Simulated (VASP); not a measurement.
# Hf2Ga (I4/mcm) in VASP: notebook, part 2 of 2

VASP 6.6.1. The steps go on from the part before.

**3. Relaxation of cell and atoms, PBEsol, target pressure 3 GPa, at which the enthalpy is minimised**

This run uses another cell than the first one, of 18.58 Å³/atom.

File INCAR:

```
SYSTEM = Hf2Ga
PREC = Accurate ; ENCUT = 600
EDIFF = 1E-6 ; ISMEAR = 0
SIGMA = 0.1 ; LREAL = .False.
LASPH = .True. ; NELM = 80
ALGO = Fast ; ISIF = 3
LWAVE = .False. ; LCHARG = .False.
GGA = PS ; IBRION = 2
NSW = 70 ; EDIFFG = -0.008
PSTRESS = 30.0
```

File KPOINTS:

```
Automatic mesh
0
Gamma
  8 8 8
  0 0 0
```

File POSCAR:

```
Hf2Ga
1.0
   -3.2747569994      3.2747569994      2.5984245516
    3.2747569994     -3.2747569994      2.5984245516
    3.2747569994      3.2747569994     -2.5984245516
Hf Ga
4 2
Direct
    0.1540640028      0.6540640028      0.8081280056
    0.6540640028      0.8459359972      0.5000000000
    0.8459359972      0.3459359972      0.1918719944
    0.3459359972      0.1540640028      0.5000000000
    0.7500000000      0.7500000000      0.0000000000
    0.2500000000      0.2500000000      0.0000000000
```

Potentials or basis: VASP PAW PBE potentials, release 64 (Hf_pv, Ga_d).

Run with:

```sh
$ cat potpaw_PBE.64/Hf_pv/POTCAR potpaw_PBE.64/Ga_d/POTCAR > POTCAR
$ mpirun -np 1 vasp_std > vasp.out
```

OUTCAR:

```text
SYSTEM = Hf2Ga
   PREC = Accurate
   ENCUT = 600
   EDIFF = 1E-6
   ISMEAR = 0
   LREAL = .False.
   LASPH = .True.
   NELM = 80
   ISIF = 3
   GGA = PS
   IBRION = 2
   NSW = 70
   EDIFFG = -0.008
   PSTRESS = 30.0

 ion  position               nearest neighbor table
   1  0.154  0.654  0.808-   5 2.80   6 2.80   5 2.80   6 2.80   3 2.85   3 3.15   3 3.15   2 3.29
                             4 3.29   4 3.29   2 3.29   4 3.51   2 3.51   2 3.51   4 3.51
   2  0.654  0.846  0.500-   5 2.80   5 2.80   6 2.80   6 2.80   4 2.85   4 3.15   4 3.15   1 3.29
                             3 3.29   1 3.29   3 3.29   1 3.51   3 3.51   1 3.51   3 3.51
   3  0.846  0.346  0.192-   5 2.80   6 2.80   5 2.80   6 2.80   1 2.85   1 3.15   1 3.15   4 3.29
                             2 3.29   2 3.29   4 3.29   2 3.51   4 3.51   4 3.51   2 3.51
   4  0.346  0.154  0.500-   6 2.80   6 2.80   5 2.80   5 2.80   2 2.85   2 3.15   2 3.15   1 3.29
                             3 3.29   1 3.29   3 3.29   1 3.51   3 3.51   3 3.51   1 3.51
   5  0.750  0.750  0.000-   6 2.60   6 2.60   2 2.80   3 2.80   3 2.80   2 2.80   1 2.80   1 2.80
                             4 2.80   4 2.80
   6  0.250  0.250  0.000-   5 2.60   5 2.60   3 2.80   4 2.80   3 2.80   4 2.80   1 2.80   1 2.80
                             2 2.80   2 2.80

  LATTYP: Found a body centered tetragonal cell.
 ALAT       =     6.5495139988
 C/A-ratio  =     0.7934709513

  Lattice vectors:

 A1 = (  -3.2747569994,   3.2747569994,   2.5984245516)
 A2 = (   3.2747569994,  -3.2747569994,   2.5984245516)
 A3 = (   3.2747569994,   3.2747569994,  -2.5984245516)

Analysis of symmetry for initial positions (statically):
=====================================================================
 Subroutine PRICEL returns:
 Original cell was already a primitive cell.

 Routine SETGRP: Setting up the symmetry group for a
 body centered tetragonal supercell.

 Subroutine GETGRP returns: Found 16 space group operations
 (whereof  8 operations were pure point group operations)
[... 145 lines left out ...]
     AMIX     =   0.40;   BMIX     =  1.00
     AMIX_MAG =   1.60;   BMIX_MAG =  1.00
  volume/ion in A,a.u.               =      18.58       125.36
  Fermi-wavevector in a.u.,A,eV,Ry     =   1.374717  2.597839 25.712937  1.889848
  Thomas-Fermi vector in A             =   2.500118
   LORBIT       =      0    0 simple, 1 ext, 2 COOP (PROOUT), +10 PAW based schemes
   GGA     = PS    functional components
   LHFCALC =     F    Hartree Fock is set to
   AEXX    =    0.0000 exact exchange contribution
   IVDW    =     0    specifies the selected vdW correction
   LEPSILON=     F    determine dielectric tensor
   LRPA    =     F    only Hartree local field effects (RPA)
 conjugate gradient relaxation of ions
 non-spin polarized calculation
 RMM-DIIS sequential band-by-band and
 Gauss-broadening in eV      SIGMA  =   0.10
  energy-cutoff  :      600.00
  volume of cell :      111.46
 maximum number of plane-waves:      3751
   NGX = 21   NGY = 21   NGZ = 21

--------------------------------------- Ionic step        1  -------------------------------------------

 number of electron      66.0000010 magnetization

 Free energy of the ion-electron system (eV)
  ---------------------------------------------------
  ext. energy  EPLUGINS =         0.00000000
  ---------------------------------------------------
  free energy    TOTEN  =       -51.32137128 eV

  energy without entropy =      -51.29642708  energy(sigma->0) =      -51.30889918

------------------------ aborting loop because EDIFF is reached ----------------------------------------

  FORCE on cell =-STRESS in cart. coord.  units (eV):
  Direction    XX          YY          ZZ          XY          YZ          ZX
  --------------------------------------------------------------------------------------
  -------------------------------------------------------------------------------------
  Total        2.3239836      2.3239836      2.5990907      0.0000000     -0.0000000      0.0000000
  in kB       33.4053009     33.4053009     37.3597326      0.0000000     -0.0000000      0.0000000
  external PRESSURE =       4.7234448 kB  Pullay stress =      30.0000000 kB
[... 155 lines left out ...]
--------------------------------------- Ionic step        5  -------------------------------------------

 number of electron      66.0000009 magnetization

 Free energy of the ion-electron system (eV)
  ---------------------------------------------------
  ext. energy  EPLUGINS =         0.00000000
  ---------------------------------------------------
  free energy    TOTEN  =       -51.32920283 eV

  energy without entropy =      -51.30431139  energy(sigma->0) =      -51.31675711

 E-fermi :   5.2000     XC(G=0): -11.9556

 val. band max:        5.1989794717   @ k =   0.2500   0.2500   0.1250
 cond. band min:       5.2056024589   @ k =   0.2500   0.2500   0.1250
 fundamental gap:      0.0066229873
 Fermi energy:         5.2000165458

 k-point     1 :       0.0000    0.0000    0.0000
  band No.  band energies     occupation
      1     -24.9987      2.00000
      2     -24.9959      2.00000
      3     -24.7943      2.00000
      4     -24.7943      2.00000
      5     -24.7422      2.00000
      6     -24.7422      2.00000
[... 997 lines left out ...]
     38       8.1261      0.00000
     39       9.0318      0.00000

 [... further k-points ...]
[... 5 lines left out ...]
  --------------------------------------------------------------------------------------
  -------------------------------------------------------------------------------------
  Total        2.0566589      2.0566589      2.0759418      0.0000000     -0.0000000      0.0000000
  in kB       29.4646510     29.4646510     29.7409066      0.0000000     -0.0000000      0.0000000
  external PRESSURE =      -0.4432638 kB  Pullay stress =      30.0000000 kB
[... 25 lines left out ...]
  energy  without entropy=      -51.3043113932  energy(sigma->0) =      -51.31675711

  enthalpy is  TOTEN    =       -49.2351760682 eV   P V=        2.0940267611

 reached required accuracy - stopping structural energy minimisation
```

It took 15 min on 1 thread of Intel Xeon Platinum 8488C (Sapphire Rapids), shared host; peak memory 0.44 GiB.

Results:

| Item | Value |
| --- | --- |
| Free energy | -51.3292 eV |
| Relaxed volume | 18.64 Å³/atom |
| Relaxed cell | a = 5.315 Å, b = 5.315 Å, c = 5.315 Å, α = 103.90°, β = 103.90°, γ = 121.30° |
| Space group after relaxing (to 0.1 Å) | I4/mcm (No. 140) |
| Energy change on relaxing (the run minimises the enthalpy) | -1.3 meV/atom |
| Ionic steps | 5 |
| Pressure after relaxing | 3.0 GPa |
| Band gap on the k mesh | zero (bands 33 and 34 overlap by 0.99 eV) |

Step by step:
| step | energy change (eV) | largest force (eV/Å) | pressure (GPa) | volume (Å³) |
| --- | --- | --- | --- | --- |
| 1 | 0.0000 | 0.0377 | 3.47 | 111.46 |
| 2 | -0.0164 | 0.0060 | 2.38 | 112.35 |
| 3 | -0.0085 | 0.0178 | 2.95 | 111.87 |
| 4 | -0.0087 | 0.0168 | 2.92 | 111.88 |
| 5 | -0.0078 | 0.0001 | 2.96 | 111.83 |

Final structure:
```cif
data_structure
_symmetry_space_group_name_H-M 'P 1'
_symmetry_Int_Tables_number 1
_cell_length_a 5.3151
_cell_length_b 5.3151
_cell_length_c 5.3151
_cell_angle_alpha 103.901
_cell_angle_beta 103.901
_cell_angle_gamma 121.300
_cell_volume 111.83
loop_
_atom_site_label
_atom_site_type_symbol
_atom_site_fract_x
_atom_site_fract_y
_atom_site_fract_z
_atom_site_occupancy
Hf1 Hf 0.15387 0.65387 0.80775 1
Hf2 Hf 0.65387 0.84613 0.50000 1
Hf3 Hf 0.84613 0.34613 0.19225 1
Hf4 Hf 0.34613 0.15387 0.50000 1
Ga1 Ga 0.75000 0.75000 0.00000 1
Ga2 Ga 0.25000 0.25000 0.00000 1
```

Caveat: the cell is relaxed towards a set pressure, so the run minimises the enthalpy, not the energy; the PAW data sets were made with another functional, which shifts forces and pressure a little; spin-orbit coupling is left out, which moves the levels of the heavy elements. Zero-point motion and thermal expansion aren't in these numbers.

**4. Relaxation of cell and atoms, PBEsol, target pressure 15 GPa, at which the enthalpy is minimised**

This run uses another cell than the first one, of 17.29 Å³/atom.

File INCAR:

```
  PREC = Accurate
  ENCUT = 600
  EDIFF = 1E-7
  ISMEAR = 0
  SIGMA = 0.1
  LREAL = False
  LASPH = True
  NELM = 80
  ALGO = Fast
  ISIF = 3
  LWAVE = False
  LCHARG = False
  GGA = PS
  IBRION = 2
  NSW = 70
  EDIFFG = -0.008
  PSTRESS = 150.0
```

File KPOINTS:

```
regular mesh
0
Gamma
  8 8 8
```

File POSCAR:

```
Hf2Ga
1.0
   -3.1937126810      3.1937126810      2.5421794196
    3.1937126810     -3.1937126810      2.5421794196
    3.1937126810      3.1937126810     -2.5421794196
Hf Ga
4 2
Direct
    0.1536347145      0.6536347145      0.8072694290
    0.6536347145      0.8463652855      0.5000000000
    0.8463652855      0.3463652855      0.1927305710
    0.3463652855      0.1536347145      0.5000000000
    0.7500000000      0.7500000000      0.0000000000
    0.2500000000      0.2500000000      0.0000000000
```

Potentials or basis: VASP PAW PBE potentials, release 64 (Hf_pv, Ga_d).

Run with:

```sh
$ cat potpaw_PBE.64/Hf_pv/POTCAR potpaw_PBE.64/Ga_d/POTCAR > POTCAR
$ mpirun -np 1 vasp_std > vasp.out
```

OUTCAR:

```text
PREC = Accurate
   ENCUT = 600
   EDIFF = 1E-7
   ISMEAR = 0
   LREAL = False
   LASPH = True
   NELM = 80
   ISIF = 3
   GGA = PS
   IBRION = 2
   NSW = 70
   EDIFFG = -0.008
   PSTRESS = 150.0

 ion  position               nearest neighbor table
   1  0.154  0.654  0.807-   5 2.73   6 2.73   5 2.73   6 2.73   3 2.78   3 3.08   3 3.08   4 3.21
                             2 3.21   2 3.21   4 3.21   4 3.42   2 3.42   2 3.42   4 3.42
   2  0.654  0.846  0.500-   6 2.73   5 2.73   5 2.73   6 2.73   4 2.78   4 3.08   4 3.08   3 3.21
                             1 3.21   1 3.21   3 3.21   1 3.42   3 3.42   1 3.42   3 3.42
   3  0.846  0.346  0.193-   5 2.73   6 2.73   5 2.73   6 2.73   1 2.78   1 3.08   1 3.08   2 3.21
                             4 3.21   4 3.21   2 3.21   2 3.42   4 3.42   4 3.42   2 3.42
   4  0.346  0.154  0.500-   5 2.73   6 2.73   6 2.73   5 2.73   2 2.78   2 3.08   2 3.08   1 3.21
                             1 3.21   3 3.21   3 3.21   1 3.42   3 3.42   3 3.42   1 3.42
   5  0.750  0.750  0.000-   6 2.54   6 2.54   1 2.73   2 2.73   3 2.73   4 2.73   2 2.73   4 2.73
                             1 2.73   3 2.73
[... 379 lines left out ...]

 val. band max:        5.7579814610   @ k =  -0.2500  -0.3750   0.2500
 cond. band min:       5.7703115707   @ k =  -0.3750   0.5000   0.2500
 fundamental gap:      0.0123301098
 Fermi energy:         5.7681120634

 k-point     1 :       0.0000    0.0000    0.0000
  band No.  band energies     occupation
      1     -24.2979      2.00000
      2     -24.2909      2.00000
      3     -24.0060      2.00000
      4     -24.0060      2.00000
      5     -23.9357      2.00000
      6     -23.9357      2.00000
[... 997 lines left out ...]
     38       8.8890      0.00000
     39       9.8684      0.00000

 [... further k-points ...]

------------------------ aborting loop because EDIFF is reached ----------------------------------------

  FORCE on cell =-STRESS in cart. coord.  units (eV):
  Direction    XX          YY          ZZ          XY          YZ          ZX
  --------------------------------------------------------------------------------------
  -------------------------------------------------------------------------------------
  Total        9.7225816      9.7225816      9.7477640      0.0000000     -0.0000000      0.0000000
  in kB      150.1643939    150.1643939    150.5533339      0.0000000     -0.0000000      0.0000000
  external PRESSURE =       0.2940405 kB  Pullay stress =     150.0000000 kB
[... 25 lines left out ...]
  energy  without entropy=      -50.8693997022  energy(sigma->0) =      -50.87981177

  enthalpy is  TOTEN    =       -41.1782860989 eV   P V=        9.7119377293

 reached required accuracy - stopping structural energy minimisation
```

OSZICAR:

```text
N       E                     dE             d eps       ncg     rms          rms(c)
DAV:   1     0.637309670608E+03    0.63731E+03   -0.35817E+04  4838   0.265E+03
[... 58 lines left out ...]
RMM:   3    -0.508902635557E+02    0.39711E-03   -0.92549E-04  5887   0.184E-01    0.493E-02
RMM:   4    -0.508902284023E+02    0.35153E-04   -0.25652E-04  6373   0.926E-02    0.503E-02
RMM:   5    -0.508902257455E+02    0.26567E-05   -0.33906E-05  6385   0.345E-02    0.361E-02
RMM:   6    -0.508902235355E+02    0.22100E-05   -0.13022E-05  5908   0.244E-02    0.698E-03
RMM:   7    -0.508902236710E+02   -0.13548E-06   -0.54458E-06  5834   0.140E-02    0.986E-03
RMM:   8    -0.508902238149E+02   -0.14384E-06   -0.16824E-06  5087   0.637E-03    0.753E-03
RMM:   9    -0.508902238283E+02   -0.13401E-07   -0.59351E-07  4106   0.424E-03
   5 F= -.41178286E+02 E0= -.41167874E+02  d E =-.148153E-03
```

It took 17 min on 1 thread of Intel Xeon 6975P-C (Granite Rapids), shared host; peak memory 0.43 GiB.

What came out:

- Free energy: -50.8902 eV
- Relaxed volume: 17.29 Å³/atom
- Relaxed cell: a = 5.181 Å, b = 5.181 Å, c = 5.181 Å, α = 104.00°, β = 104.00°, γ = 121.07°
- Space group after relaxing (to 0.1 Å): I4/mcm (No. 140)
- Energy change on relaxing (the run minimises the enthalpy): -0.5 meV/atom
- Ionic steps: 5
- Pressure after relaxing: 15.0 GPa
- Band gap on the k mesh: zero (bands 33 and 34 overlap by 0.92 eV)

Forces in eV/Å, atoms in the order of the input:
```
Hf   0.002  0.002  0.000
Hf  -0.002  0.002  0.000
Hf  -0.002 -0.002  0.000
Hf   0.002 -0.002  0.000
Ga   0.000  0.000  0.000
Ga   0.000  0.000  0.000
```

Step by step:
```tsv
step	energy change (eV)	largest force (eV/Å)	pressure (GPa)	volume (Å³)
1	0.0000	0.0920	15.11	103.72
2	-0.0176	0.0041	14.73	103.89
3	-0.0172	0.0073	14.75	103.89
4	0.0171	0.0167	15.36	103.52
5	-0.0029	0.0026	15.03	103.73
```

Final structure:
```
CELL_PARAMETERS angstrom
-3.18995 3.18995 2.54857
3.18995 -3.18995 2.54857
3.18995 3.18995 -2.54857
ATOMIC_POSITIONS crystal
Hf 0.15309 0.65309 0.80617
Hf 0.65309 0.84691 0.50000
Hf 0.84691 0.34691 0.19383
Hf 0.34691 0.15309 0.50000
Ga 0.75000 0.75000 0.00000
Ga 0.25000 0.25000 0.00000
```

Caveat: the cell is relaxed towards a set pressure, so the run minimises the enthalpy, not the energy; the PAW data sets were made with another functional, which shifts forces and pressure a little; spin-orbit coupling is left out, which moves the levels of the heavy elements.

**5. The runs side by side**

```csv
cell,k mesh,gap on the mesh (eV),pressure (GPa)
"relaxed to 30 GPa from a = 5.055 Å, angles 104.0, 104.0, 121.1°, 6 atoms, atomic positions A",10 × 10 × 10,none,30.0
"relaxed to 3 GPa from a = 5.310 Å, angles 103.9, 103.9, 121.4°, 6 atoms, atomic positions B",8 × 8 × 8,none,3.0
"relaxed to 15 GPa from a = 5.183 Å, angles 103.9, 103.9, 121.3°, 6 atoms, atomic positions C",8 × 8 × 8,none,15.0
```

Alike in all rows: task relaxation of cell and atoms; level PBEsol; potentials or basis VASP PAW PBE potentials, release 64 (Hf_pv, Ga_d); no spin polarisation; cutoff (eV) 600; smearing gaussian 0.1 eV.

Caveats: the cell is relaxed towards a set pressure, so the run minimises the enthalpy, not the energy; the PAW data sets were made with another functional, which shifts forces and pressure a little; spin-orbit coupling is left out, which moves the levels of the heavy elements.

Absolute energies hang on the potentials; compare differences alone.

The gap in the log of VASP goes by the Fermi energy; the results here count the filled bands.